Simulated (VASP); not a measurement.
# NbAl3 (Cm) in VASP: notebook

The runs below take NbAl3 through single point, with r2SCAN.

Program: VASP 6.6.1. These are calculated values, not measurements. Logs are shortened: lines on timing, memory, paths and dates and some standing lists are left out, and cuts for length are marked.

### Step 1. The cell of the first run

Symmetry: Cm, No. 8, monoclinic system. The conventional cell has a = 9.402 Å, b = 3.834 Å, c = 3.834 Å, α = 90.00°, β = 114.07°, γ = 90.00°. Al (site symmetry m) has 4 Nb at 2.71 Å and 8 Al at 2.87 to 2.88 Å within 3.6 Å. Al (site symmetry m) has 8 Al at 2.70 to 2.88 Å and 4 Nb at 2.88 Å within 3.6 Å. Al (site symmetry m) has 8 Al at 2.70 to 2.88 Å and 4 Nb at 2.87 to 2.88 Å within 3.6 Å. Nb (site symmetry m) has 12 Al at 2.71 to 2.88 Å within 3.6 Å.

### Step 2. Single point, r2SCAN

Contents of POSCAR:

```
NbAl3
1.0
   -1.9169830000      1.9169830000      4.2924500000
    1.9169830000     -1.9169830000      4.2924500000
    1.9169830000      1.9169830000     -4.2924500000
Al Nb
3 1
Direct
    0.5000000000      0.5000000000      0.0000000000
    0.7500000000      0.2500000000      0.5000000000
    0.2500000000      0.7473917348      0.4973917348
    0.0000000000      0.0000000000      0.0000000000
```

Contents of INCAR.step1:

```
SYSTEM = NbAl3
  PREC = Accurate
  ENCUT = 520
  ISMEAR = 0
  SIGMA = 0.1
  LREAL = .False.
  LASPH = .True.
  NELM = 100
  NBANDS = 19
  GGA = PE
  ALGO = Normal
  EDIFF = 1E-4
  LWAVE = .True.
  LCHARG = .False.
```

Contents of INCAR.step2:

```
SYSTEM = NbAl3
  PREC = Accurate
  ENCUT = 520
  EDIFF = 1E-7
  ISMEAR = 0
  SIGMA = 0.1
  LREAL = .False.
  LASPH = .True.
  NELM = 100
  ALGO = Normal
  ISIF = 2
  LWAVE = .False.
  LCHARG = .False.
  METAGGA = R2SCAN
  LMIXTAU = .True.
  NBANDS = 19
  ISTART = 1
```

Contents of KPOINTS:

```
Automatic mesh
0
Gamma
  8 8 8
  0 0 0
```

Potentials or basis: VASP PAW PBE potentials, release 64 (Al, Nb_sv).

On the command line:

```sh
> cat potpaw_PBE.64/Al/POTCAR potpaw_PBE.64/Nb_sv/POTCAR > POTCAR
> cp INCAR.step1 INCAR
> mpirun -np 1 vasp_std > vasp.out
> cp INCAR.step2 INCAR
> mpirun -np 1 vasp_std > vasp.out
```

OUTCAR:

```text
SYSTEM = NbAl3
   PREC = Accurate
   ENCUT = 520
   EDIFF = 1E-7
   ISMEAR = 0
   LREAL = .False.
   LASPH = .True.
   NELM = 100
   ISIF = 2
   METAGGA = R2SCAN
   ISTART = 1

 ion  position               nearest neighbor table
   1  0.500  0.500  0.000-   4 2.71   4 2.71   4 2.71   4 2.71   3 2.87   2 2.88   2 2.88   2 2.88
                             2 2.88   3 2.88   3 2.88   3 2.88
   2  0.750  0.250  0.500-   3 2.70   3 2.70   3 2.72   3 2.72   4 2.88   1 2.88   4 2.88   4 2.88
                             1 2.88   1 2.88   4 2.88   1 2.88
   3  0.250  0.747  0.497-   2 2.70   2 2.70   2 2.72   2 2.72   4 2.87   1 2.87   1 2.88   4 2.88
                             1 2.88   4 2.88   4 2.88   1 2.88
   4  0.000  0.000  0.000-   1 2.71   1 2.71   1 2.71   1 2.71   3 2.87   2 2.88   2 2.88   2 2.88
                             2 2.88   3 2.88   3 2.88   3 2.88

  LATTYP: Found a body centered tetragonal cell.
 ALAT       =     3.8339660000
 C/A-ratio  =     2.2391695701

  Lattice vectors:

 A1 = (  -1.9169830000,   1.9169830000,   4.2924500000)
 A2 = (   1.9169830000,  -1.9169830000,   4.2924500000)
 A3 = (   1.9169830000,   1.9169830000,  -4.2924500000)

Analysis of symmetry for initial positions (statically):
=====================================================================
 Subroutine PRICEL returns:
 Original cell was already a primitive cell.

 Routine SETGRP: Setting up the symmetry group for a
 body centered tetragonal supercell.

 Subroutine GETGRP returns: Found  2 space group operations
 (whereof  2 operations were pure point group operations)
 out of a pool of 16 trial point group operations.

The static configuration has the point symmetry C_1h.

Analysis of symmetry for dynamics (positions and initial velocities):
=====================================================================
 Subroutine PRICEL returns:
 Original cell was already a primitive cell.

 Routine SETGRP: Setting up the symmetry group for a
 body centered tetragonal supercell.

 Subroutine GETGRP returns: Found  2 space group operations
 (whereof  2 operations were pure point group operations)
 out of a pool of 16 trial point group operations.

The dynamic configuration has the point symmetry C_1h.

 Subroutine INISYM returns: Found  2 space group operations
 (whereof  2 operations are pure point group operations),
 and found     1 'primitive' translations

----------------------------------------------------------------------------------------

                                     Primitive cell

  volume of cell :      63.0960

  direct lattice vectors                    reciprocal lattice vectors
    -1.916983000  1.916983000  4.292450000     0.000000000  0.260826518  0.116483593
     1.916983000 -1.916983000  4.292450000     0.260826518  0.000000000  0.116483593
     1.916983000  1.916983000 -4.292450000     0.260826518  0.260826518  0.000000000

  length of vectors
     5.076886314  5.076886314  5.076886314     0.285655211  0.285655211  0.368864398

  position of ions in fractional coordinates (direct lattice)
     0.500000000  0.500000000  0.000000000
     0.750000000  0.250000000  0.500000000
     0.250000000  0.747391735  0.497391735
     0.000000000  0.000000000  0.000000000

  ion indices of the primitive-cell ions
   primitive index   ion index
                 1           1
                 2           2
                 3           3
                 4           4

----------------------------------------------------------------------------------------

 KPOINTS: Automatic mesh

Automatic generation of k-mesh.
 Grid dimensions read from file:
 generate k-points for:    8    8    8

 Generating k-lattice:

  Cartesian coordinates                     Fractional coordinates (reciprocal lattice)
     0.000000000  0.032603315  0.014560449     0.125000000  0.000000000  0.000000000
     0.032603315  0.000000000  0.014560449     0.000000000  0.125000000  0.000000000
     0.032603315  0.032603315  0.000000000     0.000000000  0.000000000  0.125000000

  Length of vectors
     0.035706901  0.035706901  0.046108050

  Shift w.r.t. Gamma in fractional coordinates (k-lattice)
     0.000000000  0.000000000  0.000000000

 Subroutine IBZKPT returns following result:
 ===========================================

 Found    150 irreducible k-points:

 Following reciprocal coordinates:
            Coordinates               Weight
  0.000000  0.000000  0.000000      1.000000
  0.125000  0.000000 -0.000000      4.000000
  0.000000  0.125000 -0.000000      2.000000
  0.125000  0.000000 -0.125000      2.000000
  0.250000  0.000000 -0.000000      4.000000
  0.000000  0.250000 -0.000000      2.000000
[... 16 lines left out ...]
  0.500000  0.000000 -0.375000      4.000000
  0.500000  0.125000 -0.000000      4.000000
 [... further k-points ...]
   k-points           NKPTS =    150   k-points in BZ     NKDIM =    150   number of bands    NBANDS=     19
   number of dos      NEDOS =    301   number of ions     NIONS =      4
   total plane-waves  NPLWV =  64000
   dimension x,y,z NGX =    40 NGY =   40 NGZ =   40
   dimension x,y,z NGXF=    80 NGYF=   80 NGZF=   80
   ions per type =               3   1
   NGX,Y,Z   is equivalent  to a cutoff of  13.10, 13.10, 13.10 a.u.
   NGXF,Y,Z  is equivalent  to a cutoff of  26.20, 26.20, 26.20 a.u.
 SYSTEM =  NbAl3
   PREC   = accura    normal or accurate (medium, high low for compatibility)
   ISTART =      1    job   : 0-new  1-cont  2-samecut
   ICHARG =      0    charge: 1-file 2-atom 10-const
   ISPIN  =      1    spin polarized calculation?
   LNONCOLLINEAR =      F non collinear calculations
   LSORBIT =      F    spin-orbit coupling
   LASPH  =      T    aspherical Exc in radial PAW
   ENCUT  =  520.0 eV  38.22 Ry    6.18 a.u.   9.44  9.44  9.44*2*pi/ulx,y,z
   NELM   =    100;   NELMIN=  2; NELMDL=  0     # of ELM steps
   EDIFF  = 0.1E-06   stopping-criterion for ELM
   LREAL  =      F    real-space projection
   EDIFFG = 0.1E-05   stopping-criterion for IOM
   NSW    =      0    number of steps for IOM
   IBRION =     -1    ionic relax: 0-MD 1-quasi-New 2-CG
   NFREE  =      0    steps in history (QN), initial steepest desc. (CG)
   ISIF   =      2    stress and relaxation
   ISYM   =      2    0-nonsym 1-usesym 2-fastsym
   POTIM  = 0.5000    time-step for ionic-motion
   TEBEG  =    0.0;   TEEND  =   0.0 temperature during run
   PSTRESS=    0.0 pullay stress
   NELECT =      22.0000    total number of electrons
   NUPDOWN=      -1.0000    fix difference up-down
   EMIN   =  10.00;   EMAX   =-10.00  energy-range for DOS
   EFERMI =   0.00;   METHOD = LEGACY
   ISMEAR =     0;   SIGMA  =   0.10  broadening in eV -4-tet -1-fermi 0-gaus
   EFERMI_NEDOS =   21; number of points for ismear=-14 and -15
   IALGO  =     38    algorithm
   IMIX   =      4    mixing-type and parameters
     AMIX     =   0.40;   BMIX     =  1.00
     AMIX_MAG =   1.60;   BMIX_MAG =  1.00
  volume/ion in A,a.u.               =      15.77       106.45
  Fermi-wavevector in a.u.,A,eV,Ry     =   1.152255  2.177446 18.064330  1.327691
  Thomas-Fermi vector in A             =   2.288907
   LORBIT       =      0    0 simple, 1 ext, 2 COOP (PROOUT), +10 PAW based schemes
   METAGGA = R2SCAN    functional components
   LHFCALC =     F    Hartree Fock is set to
   AEXX    =    0.0000 exact exchange contribution
   IVDW    =     0    specifies the selected vdW correction
   LEPSILON=     F    determine dielectric tensor
   LRPA    =     F    only Hartree local field effects (RPA)
 non-spin polarized calculation
 Gauss-broadening in eV      SIGMA  =   0.10
  energy-cutoff  :      520.00
  volume of cell :       63.10
 maximum number of plane-waves:      1735
 NGX is ok and might be reduce to    40
   NGX = 19   NGY = 19   NGZ = 19

 number of electron      22.0000000 magnetization

 Free energy of the ion-electron system (eV)
  ---------------------------------------------------
  ext. energy  EPLUGINS =         0.00000000
  ---------------------------------------------------
  free energy    TOTEN  =       -46.99168177 eV

  energy without entropy =      -46.99005942  energy(sigma->0) =      -46.99087060

 E-fermi :   9.5562     XC(G=0): -11.9097

 val. band max:        9.5525963015   @ k =   0.0000   0.0000   0.0000
 cond. band min:       9.5769226813   @ k =  -0.1250  -0.1250   0.1250
 fundamental gap:      0.0243263799
 Fermi energy:         9.5561939582

 k-point     1 :       0.0000    0.0000    0.0000
  band No.  band energies     occupation
      1     -46.7780      2.00000
      2     -22.2503      2.00000
      3     -22.2503      2.00000
      4     -22.1073      2.00000
      5      -1.4980      2.00000
      6       5.6146      2.00000
[... 11 lines left out ...]
     18      14.5415      0.00000
     19      16.5443      0.00000

 k-point     2 :       0.1250    0.0000   -0.0000
  band No.  band energies     occupation
      1     -46.7775      2.00000
      2     -22.2616      2.00000
      3     -22.2495      2.00000
      4     -22.1068      2.00000
      5      -1.2793      2.00000
      6       5.2276      2.00000
[... 11 lines left out ...]
     18      15.1125      0.00000
     19      16.9361      0.00000

 k-point     3 :       0.0000    0.1250   -0.0000
  band No.  band energies     occupation
      1     -46.7775      2.00000
      2     -22.2616      2.00000
      3     -22.2495      2.00000
      4     -22.1068      2.00000
      5      -1.2793      2.00000
      6       5.2320      2.00000
[... 11 lines left out ...]
     18      15.1164      0.00000
     19      16.9285      0.00000

 k-point     4 :       0.1250    0.0000   -0.1250
  band No.  band energies     occupation
      1     -46.7775      2.00000
      2     -22.2616      2.00000
      3     -22.2495      2.00000
      4     -22.1068      2.00000
      5      -1.2794      2.00000
      6       5.2232      2.00000
[... 11 lines left out ...]
     18      15.1089      0.00000
     19      16.9443      0.00000

 k-point     5 :       0.2500    0.0000   -0.0000
  band No.  band energies     occupation
      1     -46.7762      2.00000
      2     -22.2887      2.00000
      3     -22.2476      2.00000
      4     -22.1057      2.00000
      5      -0.6406      2.00000
      6       4.3511      2.00000
[... 11 lines left out ...]
     18      15.4596      0.00000
     19      15.9695      0.00000
[... 334 lines left out ...]
      2     -22.3142      2.00000
      3     -22.2563      2.00000
      4     -22.1041      2.00000
      5       0.7345      2.00000
      6       2.9973      2.00000
[... 11 lines left out ...]
     18      15.8937      0.00000
     19      17.0380      0.00000

 k-point    22 :       0.1250    0.3750    0.5000
  band No.  band energies     occupation
      1     -46.7745      2.00000
      2     -22.3142      2.00000
      3     -22.2563      2.00000
      4     -22.1041      2.00000
      5       0.7340      2.00000
      6       2.9903      2.00000
[... 11 lines left out ...]
     18      15.8810      0.00000
     19      17.0464      0.00000

 k-point    23 :       0.5000    0.0000   -0.3750
  band No.  band energies     occupation
      1     -46.7745      2.00000
      2     -22.3142      2.00000
      3     -22.2563      2.00000
      4     -22.1041      2.00000
      5       0.7332      2.00000
      6       2.9857      2.00000
[... 11 lines left out ...]
     18      15.8709      0.00000
     19      17.0460      0.00000

 k-point    24 :       0.5000    0.1250   -0.0000
  band No.  band energies     occupation
      1     -46.7741      2.00000
      2     -22.3251      2.00000
      3     -22.2553      2.00000
      4     -22.1028      2.00000
      5       1.6015      2.00000
      6       2.0308      2.00000
[... 11 lines left out ...]
     18      16.1656      0.00000
     19      16.8723      0.00000

 [... further k-points ...]

------------------------ aborting loop because EDIFF is reached ----------------------------------------

  FORCE on cell =-STRESS in cart. coord.  units (eV):
  Direction    XX          YY          ZZ          XY          YZ          ZX
  --------------------------------------------------------------------------------------
  -------------------------------------------------------------------------------------
  Total       -0.1595858     -0.1594908     -0.2467883      0.0000000      0.0000000     -0.0213390
  in kB       -4.0523149     -4.0499025     -6.2666215      0.0000000      0.0000000     -0.5418560
  external PRESSURE =      -4.7896130 kB  Pullay stress =       0.0000000 kB

 VOLUME and BASIS-vectors are now :
 -----------------------------------------------------------------------------
  energy-cutoff  :      520.00
  volume of cell :       63.10
      direct lattice vectors                 reciprocal lattice vectors
    -1.916983000  1.916983000  4.292450000     0.000000000  0.260826518  0.116483593
     1.916983000 -1.916983000  4.292450000     0.260826518  0.000000000  0.116483593
     1.916983000  1.916983000 -4.292450000     0.260826518  0.260826518  0.000000000

 POSITION                                       TOTAL-FORCE (eV/Angst)
 -----------------------------------------------------------------------------------
      0.00000      0.00000      4.29245        -0.010489      0.000000      0.000256
      0.00000      1.91698      2.14622        -0.048351     -0.000000     -0.000021
      1.90698      0.00000      2.14622         0.084169      0.000000      0.000092
      0.00000      0.00000      0.00000        -0.025328     -0.000000     -0.000327
 -----------------------------------------------------------------------------------
    total drift:                                0.000049     -0.000000      0.000007

  FREE ENERGIE OF THE ION-ELECTRON SYSTEM (eV)
  ---------------------------------------------------
  free  energy   TOTEN  =       -46.9916817732 eV

  energy  without entropy=      -46.9900594211  energy(sigma->0) =      -46.99087060
```

Wall time 33 min (1 thread of AMD EPYC 7R43 (Zen 3), shared host); peak memory 0.32 GiB.

What came out:

```yaml
Free_energy: -46.9917 eV
Pressure: -0.5 GPa
Largest_force: 0.084 eV/Å
Band_gap_on_the_k_mesh: zero (band 11 reaches 9.70 eV, above the bottom of band 12 at 9.42 eV)
```

Forces on the atoms (eV/Å):
```
Al  -0.010  0.000  0.000
Al  -0.048  0.000  0.000
Al   0.084  0.000  0.000
Nb  -0.025  0.000  0.000
```

Stress tensor (GPa, compression positive):
```
-0.41  0.00 -0.05
 0.00 -0.40  0.00
-0.05  0.00 -0.63
```

Caveat: the PAW data sets were made with another functional, which shifts forces and pressure a little.

### Step 3. Single point, r2SCAN

Edit POSCAR of step 2 so:

```diff
@@ -10,3 +10,3 @@
     0.7500000000      0.2500000000      0.5000000000
-    0.2500000000      0.7473917348      0.4973917348
+    0.2500000000      0.7526082652      0.5026082652
     0.0000000000      0.0000000000      0.0000000000
```

Contents of INCAR.step1:

```
SYSTEM = NbAl3
PREC = Accurate ; ENCUT = 520
ISMEAR = 0 ; SIGMA = 0.1
LREAL = .False. ; LASPH = .True.
NELM = 60 ; NBANDS = 19
GGA = PE ; ALGO = Normal
EDIFF = 1E-4 ; LWAVE = .True.
LCHARG = .False.
```

Contents of INCAR.step2:

```
SYSTEM = NbAl3
PREC = Accurate ; ENCUT = 520
EDIFF = 1E-6 ; ISMEAR = 0
SIGMA = 0.1 ; LREAL = .False.
LASPH = .True. ; NELM = 60
ALGO = Normal ; ISIF = 2
LWAVE = .False. ; LCHARG = .False.
METAGGA = R2SCAN ; LMIXTAU = .True.
NBANDS = 19 ; ISTART = 1
```

Contents of KPOINTS:

```
regular mesh
0
Gamma
  8 8 8
  0 0 0
```

Potentials or basis: VASP PAW PBE potentials, release 64 (Al, Nb_sv).

On the command line:

```sh
> cat potpaw_PBE.64/Al/POTCAR potpaw_PBE.64/Nb_sv/POTCAR > POTCAR
> cp INCAR.step1 INCAR
> mpirun -np 1 vasp_std > vasp.out
> cp INCAR.step2 INCAR
> mpirun -np 1 vasp_std > vasp.out
```

OUTCAR:

```text
SYSTEM = NbAl3
   PREC = Accurate
   ENCUT = 520
   EDIFF = 1E-6
   ISMEAR = 0
   LREAL = .False.
   LASPH = .True.
   NELM = 60
   ISIF = 2
   METAGGA = R2SCAN
   ISTART = 1

 ion  position               nearest neighbor table
   1  0.500  0.500  0.000-   4 2.71   4 2.71   4 2.71   4 2.71   3 2.87   2 2.88   2 2.88   2 2.88
                             2 2.88   3 2.88   3 2.88   3 2.88
   2  0.750  0.250  0.500-   3 2.70   3 2.70   3 2.72   3 2.72   1 2.88   4 2.88   1 2.88   4 2.88
[... 728 lines left out ...]
     19      16.8745      0.00000

 [... further k-points ...]
[... 5 lines left out ...]
  --------------------------------------------------------------------------------------
  -------------------------------------------------------------------------------------
  Total       -0.1563122     -0.1562241     -0.2437530      0.0000000      0.0000000      0.0213542
  in kB       -3.9691877     -3.9669507     -6.1895455      0.0000000      0.0000000      0.5422417
  external PRESSURE =      -4.7085613 kB  Pullay stress =       0.0000000 kB

 VOLUME and BASIS-vectors are now :
 -----------------------------------------------------------------------------
  energy-cutoff  :      520.00
  volume of cell :       63.10
      direct lattice vectors                 reciprocal lattice vectors
    -1.916983000  1.916983000  4.292450000     0.000000000  0.260826518  0.116483593
     1.916983000 -1.916983000  4.292450000     0.260826518  0.000000000  0.116483593
     1.916983000  1.916983000 -4.292450000     0.260826518  0.260826518  0.000000000

 POSITION                                       TOTAL-FORCE (eV/Angst)
 -----------------------------------------------------------------------------------
      0.00000      0.00000      4.29245         0.010487      0.000000      0.000255
      0.00000      1.91698      2.14622         0.048350     -0.000000     -0.000021
      1.92698      0.00000      2.14622        -0.084172      0.000000      0.000092
      0.00000      0.00000      0.00000         0.025335     -0.000000     -0.000325
 -----------------------------------------------------------------------------------
    total drift:                               -0.000042      0.000000      0.000010

  FREE ENERGIE OF THE ION-ELECTRON SYSTEM (eV)
  ---------------------------------------------------
  free  energy   TOTEN  =       -46.9916798059 eV

  energy  without entropy=      -46.9900575886  energy(sigma->0) =      -46.99086870
```

OUTCAR.step1:

```text
SYSTEM = NbAl3
   PREC = Accurate
   ENCUT = 520
   ISMEAR = 0
   LREAL = .False.
   LASPH = .True.
[... 762 lines left out ...]
      0.00000      1.91698      2.14622         0.046514      0.000000     -0.000013
      1.92698      0.00000      2.14622        -0.079562     -0.000000      0.000090
      0.00000      0.00000      0.00000         0.023254      0.000000     -0.000326
 -----------------------------------------------------------------------------------
    total drift:                               -0.000002      0.000000     -0.000014

  FREE ENERGIE OF THE ION-ELECTRON SYSTEM (eV)
  ---------------------------------------------------
  free  energy   TOTEN  =       -23.1449790215 eV

  energy  without entropy=      -23.1431527182  energy(sigma->0) =      -23.14406587
```

It took 25 min on 1 thread of AMD EPYC 7R43 (Zen 3), shared host; peak memory 0.33 GiB.

What came out:

| Property | Result |
| --- | --- |
| Free energy | -46.9917 eV |
| Pressure | -0.5 GPa |
| Largest force | 0.084 eV/Å |
| Band gap on the k mesh | zero (band 11 reaches 9.70 eV, above the bottom of band 12 at 9.42 eV) |

Forces on the atoms (eV/Å):
```
Al   0.010  0.000  0.000
Al   0.048  0.000  0.000
Al  -0.084  0.000  0.000
Nb   0.025  0.000  0.000
```

Stress tensor (GPa, compression positive):
```
-0.40  0.00  0.05
 0.00 -0.40  0.00
 0.05  0.00 -0.62
```

Caveat: the PAW data sets were made with another functional, which shifts forces and pressure a little.
